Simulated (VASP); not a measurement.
# ZrBr (P3m1) in VASP: a series of runs

The runs below take ZrBr through single point, with PBEsol.

Everything below comes from runs of VASP 6.6.1. Logs are shortened: lines on timing, memory, paths and dates and some standing lists are left out, and cuts for length are marked.

### Step 1. The cell of the first run

Symmetry: P3m1, No. 156, trigonal system. The conventional cell has a = 3.454 Å, b = 3.454 Å, c = 9.989 Å, α = 90.00°, β = 90.00°, γ = 120.00°. Within 3.7 Å of Zr (site symmetry 3m) lie 3 Br at 2.78 Å and 9 Zr at 3.17 to 3.45 Å. Within 3.5 Å of Zr (site symmetry 3m) lie 3 Br at 2.63 Å and 9 Zr at 3.17 to 3.45 Å. Within 3.5 Å of Br (site symmetry 3m) lie 3 Zr at 2.63 Å and 6 Br at 3.45 Å. Br (site symmetry 3m) has 3 Zr at 2.78 Å and 6 Br at 3.45 Å within 3.7 Å.

### Step 2. Single point, PBEsol (one atom moved)

Input file INCAR:

```
SYSTEM = ZrBr
PREC = Accurate
ENCUT = 520
EDIFF = 1E-7
ISMEAR = 0
SIGMA = 0.1
LREAL = .FALSE.
LASPH = .TRUE.
NELM = 100
ALGO = Normal
ISIF = 2
LWAVE = .FALSE.
LCHARG = .TRUE.
GGA = PS
LELF = .TRUE.
LVHAR = .TRUE.
NBANDS = 27
```

Input file KPOINTS:

```
regular mesh
0
G
  12 12 4
  0 0 0
```

Input file POSCAR:

```
ZrBr
1.0
    3.4543871541      0.0000000000      0.0000000000
   -1.7271935771      2.9915870300      0.0000000000
    0.0000000000      0.0000000000      9.9888638300
Zr Br
2 2
Direct
    0.6666666667      0.3333333333      0.6234827000
    0.3333333333      0.6666666667      0.3765173000
    0.6666666667      0.3333333333      0.2051065743
    0.3333333333      0.6666666667      0.8174185100
```

Potentials or basis: VASP PAW PBE potentials, release 64 (Zr_sv, Br).

Command:

```sh
$ cat potpaw_PBE.64/Zr_sv/POTCAR potpaw_PBE.64/Br/POTCAR > POTCAR
$ mpirun -np 1 vasp_std > vasp.out
```

OUTCAR:

```text
SYSTEM = ZrBr
   PREC = Accurate
   ENCUT = 520
   EDIFF = 1E-7
   ISMEAR = 0
   LREAL = .FALSE.
   LASPH = .TRUE.
   NELM = 100
   ISIF = 2
   GGA = PS

 ion  position               nearest neighbor table
   1  0.667  0.333  0.623-   4 2.78   4 2.78   4 2.78   2 3.17   2 3.17   2 3.17
   2  0.333  0.667  0.377-   3 2.63   3 2.63   3 2.63   1 3.17   1 3.17   1 3.17
   3  0.667  0.333  0.205-   2 2.63   2 2.63   2 2.63
   4  0.333  0.667  0.817-   1 2.78   1 2.78   1 2.78

  LATTYP: Found a hexagonal cell.
 ALAT       =     3.4543871541
 C/A-ratio  =     2.8916457202

  Lattice vectors:

 A1 = (   3.4543871541,   0.0000000000,   0.0000000000)
 A2 = (  -1.7271935771,   2.9915870300,   0.0000000000)
 A3 = (   0.0000000000,   0.0000000000,   9.9888638300)

Analysis of symmetry for initial positions (statically):
=====================================================================
 Subroutine PRICEL returns:
 Original cell was already a primitive cell.

 Routine SETGRP: Setting up the symmetry group for a
 hexagonal supercell.

 Subroutine GETGRP returns: Found  6 space group operations
 (whereof  6 operations were pure point group operations)
 out of a pool of 24 trial point group operations.

The static configuration has the point symmetry C_3v.

Analysis of symmetry for dynamics (positions and initial velocities):
=====================================================================
 Subroutine PRICEL returns:
 Original cell was already a primitive cell.

 Routine SETGRP: Setting up the symmetry group for a
 hexagonal supercell.

 Subroutine GETGRP returns: Found  6 space group operations
 (whereof  6 operations were pure point group operations)
 out of a pool of 24 trial point group operations.

The dynamic configuration has the point symmetry C_3v.

 Subroutine INISYM returns: Found  6 space group operations
 (whereof  6 operations are pure point group operations),
 and found     1 'primitive' translations

----------------------------------------------------------------------------------------

                                     Primitive cell

  volume of cell :     103.2259

  direct lattice vectors                    reciprocal lattice vectors
     3.454387154  0.000000000  0.000000000     0.289486950  0.167135368  0.000000000
    -1.727193577  2.991587030  0.000000000     0.000000000  0.334270737  0.000000000
     0.000000000  0.000000000  9.988863830     0.000000000  0.000000000  0.100111486

  length of vectors
     3.454387154  3.454387154  9.988863830     0.334270737  0.334270737  0.100111486

[... 87 lines left out ...]
   NSW    =      0    number of steps for IOM
   IBRION =     -1    ionic relax: 0-MD 1-quasi-New 2-CG
   NFREE  =      0    steps in history (QN), initial steepest desc. (CG)
   ISIF   =      2    stress and relaxation
   ISYM   =      2    0-nonsym 1-usesym 2-fastsym
   POTIM  = 0.5000    time-step for ionic-motion
   TEBEG  =    0.0;   TEEND  =   0.0 temperature during run
   PSTRESS=    0.0 pullay stress
   NELECT =      38.0000    total number of electrons
   NUPDOWN=      -1.0000    fix difference up-down
   EMIN   =  10.00;   EMAX   =-10.00  energy-range for DOS
   EFERMI =   0.00;   METHOD = LEGACY
   ISMEAR =     0;   SIGMA  =   0.10  broadening in eV -4-tet -1-fermi 0-gaus
   EFERMI_NEDOS =   21; number of points for ismear=-14 and -15
   IALGO  =     38    algorithm
   IMIX   =      4    mixing-type and parameters
     AMIX     =   0.40;   BMIX     =  1.00
     AMIX_MAG =   1.60;   BMIX_MAG =  1.00
  volume/ion in A,a.u.               =      25.81       174.15
  Fermi-wavevector in a.u.,A,eV,Ry     =   1.173293  2.217202 18.730001  1.376616
  Thomas-Fermi vector in A             =   2.309708
   LORBIT       =      0    0 simple, 1 ext, 2 COOP (PROOUT), +10 PAW based schemes
   GGA     = PS    functional components
   LHFCALC =     F    Hartree Fock is set to
   AEXX    =    0.0000 exact exchange contribution
   IVDW    =     0    specifies the selected vdW correction
   LEPSILON=     F    determine dielectric tensor
   LRPA    =     F    only Hartree local field effects (RPA)
 non-spin polarized calculation
 Gauss-broadening in eV      SIGMA  =   0.10
  energy-cutoff  :      520.00
  volume of cell :      103.23
 maximum number of plane-waves:      2807
 NGX is ok and might be reduce to    28
   NGX = 13   NGY = 13   NGZ = 37

 number of electron      38.0000000 magnetization

 Free energy of the ion-electron system (eV)
  ---------------------------------------------------
  ext. energy  EPLUGINS =         0.00000000
  ---------------------------------------------------
  free energy    TOTEN  =       -25.64157864 eV

  energy without entropy =      -25.62605984  energy(sigma->0) =      -25.63381924

 E-fermi :   5.9080     XC(G=0):  -9.7693

 val. band max:        5.9044050683   @ k =  -0.0833   0.2500   0.2500
 cond. band min:       5.9081249426   @ k =   0.0000   0.2500   0.2500
 fundamental gap:      0.0037198743
 Fermi energy:         5.9079731579

 k-point     1 :       0.0000    0.0000    0.0000
  band No.  band energies     occupation
      1     -43.2211      2.00000
      2     -42.9829      2.00000
      3     -21.4938      2.00000
      4     -21.0761      2.00000
      5     -21.0761      2.00000
      6     -21.0392      2.00000
[... 709 lines left out ...]
     26       8.9036      0.00000
     27       9.2816      0.00000

 [... further k-points ...]

------------------------ aborting loop because EDIFF is reached ----------------------------------------

  FORCE on cell =-STRESS in cart. coord.  units (eV):
  Direction    XX          YY          ZZ          XY          YZ          ZX
  --------------------------------------------------------------------------------------
  -------------------------------------------------------------------------------------
  Total       -0.5932722     -0.5932722      2.4389742      0.0000000      0.0000000      0.0000000
  in kB       -9.2082232     -9.2082232     37.8555057      0.0000000      0.0000000      0.0000000
  external PRESSURE =       6.4796864 kB  Pullay stress =       0.0000000 kB

 VOLUME and BASIS-vectors are now :
 -----------------------------------------------------------------------------
  energy-cutoff  :      520.00
  volume of cell :      103.23
      direct lattice vectors                 reciprocal lattice vectors
     3.454387154  0.000000000  0.000000000     0.289486950  0.167135368  0.000000000
    -1.727193577  2.991587030  0.000000000     0.000000000  0.334270737  0.000000000
     0.000000000  0.000000000  9.988863830     0.000000000  0.000000000  0.100111486

 POSITION                                       TOTAL-FORCE (eV/Angst)
 -----------------------------------------------------------------------------------
      1.72719      0.99720      6.22788         0.000000      0.000000      0.231723
     -0.00000      1.99439      3.76098        -0.000000     -0.000000      1.729436
      1.72719      0.99720      2.04878        -0.000000      0.000000     -1.739676
     -0.00000      1.99439      8.16508        -0.000000      0.000000     -0.221483
 -----------------------------------------------------------------------------------
    total drift:                                0.000000      0.000000     -0.000129

  FREE ENERGIE OF THE ION-ELECTRON SYSTEM (eV)
  ---------------------------------------------------
  free  energy   TOTEN  =       -25.6415786408 eV

  energy  without entropy=      -25.6260598398  energy(sigma->0) =      -25.63381924
```

Wall time 3.8 min (1 thread of Intel Xeon Platinum 8259CL at 2.50GHz (Skylake/Cascade Lake), shared host); peak memory 0.34 GiB.

Results:

* Free energy: -25.6416 eV
* Pressure: 0.6 GPa
* Largest force: 1.740 eV/Å
* Band gap on the k mesh: zero (bands 19 and 20 overlap by 0.60 eV)

Forces in eV/Å, atoms in the order of the input:
```
Zr   0.000  0.000  0.232
Zr   0.000  0.000  1.729
Br   0.000  0.000 -1.740
Br   0.000  0.000 -0.221
```

Caveat: the cell differs from its parent crystal (one atom moved); the PAW data sets were made with another functional, which shifts forces and pressure a little; this functional lacks dispersion, which binds the layers, so the pressure and a relaxed spacing across them are unreliable.

### Step 3. Single point, PBEsol (strained and its atoms moved)

Input file INCAR:

```
  PREC = Accurate
  ENCUT = 520
  EDIFF = 1E-6
  ISMEAR = 0
  SIGMA = 0.1
  LREAL = F
  LASPH = T
  NELM = 80
  ALGO = Normal
  ISIF = 2
  LWAVE = F
  LCHARG = T
  GGA = PS
  LELF = T
  LVHAR = T
  NBANDS = 27
```

Input file KPOINTS:

```
Automatic mesh
0
Gamma
  12 12 4
```

Input file POSCAR:

```
ZrBr
1.0
    3.4275811098      0.0000000000      0.0000000000
   -1.7137905549      2.9683723146      0.0000000000
    0.0000000000      0.0000000000     10.5106820765
Zr Br
2 2
Direct
    0.6666666667      0.3333333333      0.6172514213
    0.3333333333      0.6666666667      0.3773427105
    0.6666666667      0.3333333333      0.1920000557
    0.3333333333      0.6666666667      0.8134058124
```

Potentials or basis: VASP PAW PBE potentials, release 64 (Zr_sv, Br).

Command:

```sh
$ cat potpaw_PBE.64/Zr_sv/POTCAR potpaw_PBE.64/Br/POTCAR > POTCAR
$ mpirun -np 1 vasp_std > vasp.out
```

Run time: 3 min. Hardware: 1 thread of Intel Xeon Platinum 8259CL at 2.50GHz (Skylake/Cascade Lake), shared host; peak memory 0.35 GiB.

It converged, with:

* Free energy: -25.7122 eV
* Pressure: -3.8 GPa
* Largest force: 1.045 eV/Å
* Band gap on the k mesh: zero (bands 19 and 20 overlap by 0.68 eV)

Forces on the atoms (eV/Å):
```
Zr   0.000  0.000  0.595
Zr   0.000  0.000  0.112
Br   0.000  0.000  0.337
Br   0.000  0.000 -1.045
```

Stress tensor (GPa, compression positive):
```
-2.65  0.00  0.00
 0.00 -2.65  0.00
 0.00  0.00 -6.14
```

Levels at points of the mesh, in eV from the Fermi level:
| k point | band 16 | band 17 | band 18 | band 19 | band 20 | band 21 | band 22 | band 23 |
| --- | --- | --- | --- | --- | --- | --- | --- | --- |
| (0.00, 0.00, 0.00) | -2.27 | -2.27 | -1.54 | 0.60 | 0.68 | 0.68 | 0.97 | 0.97 |
| (0.50, 0.00, 0.00) | -3.17 | -1.67 | -1.42 | -1.13 | 0.67 | 1.37 | 2.87 | 3.11 |
| (0.00, 0.00, 0.50) | -2.27 | -2.25 | -1.79 | 0.62 | 0.68 | 0.68 | 0.96 | 0.96 |
| (0.50, 0.00, 0.50) | -3.17 | -1.65 | -1.49 | -1.14 | 0.66 | 1.39 | 2.72 | 3.46 |

Caveat: the cell differs from its parent crystal (strained and its atoms moved); the cell stands under tension; the PAW data sets were made with another functional, which shifts forces and pressure a little; this functional lacks dispersion, which binds the layers, so the pressure and a relaxed spacing across them are unreliable.
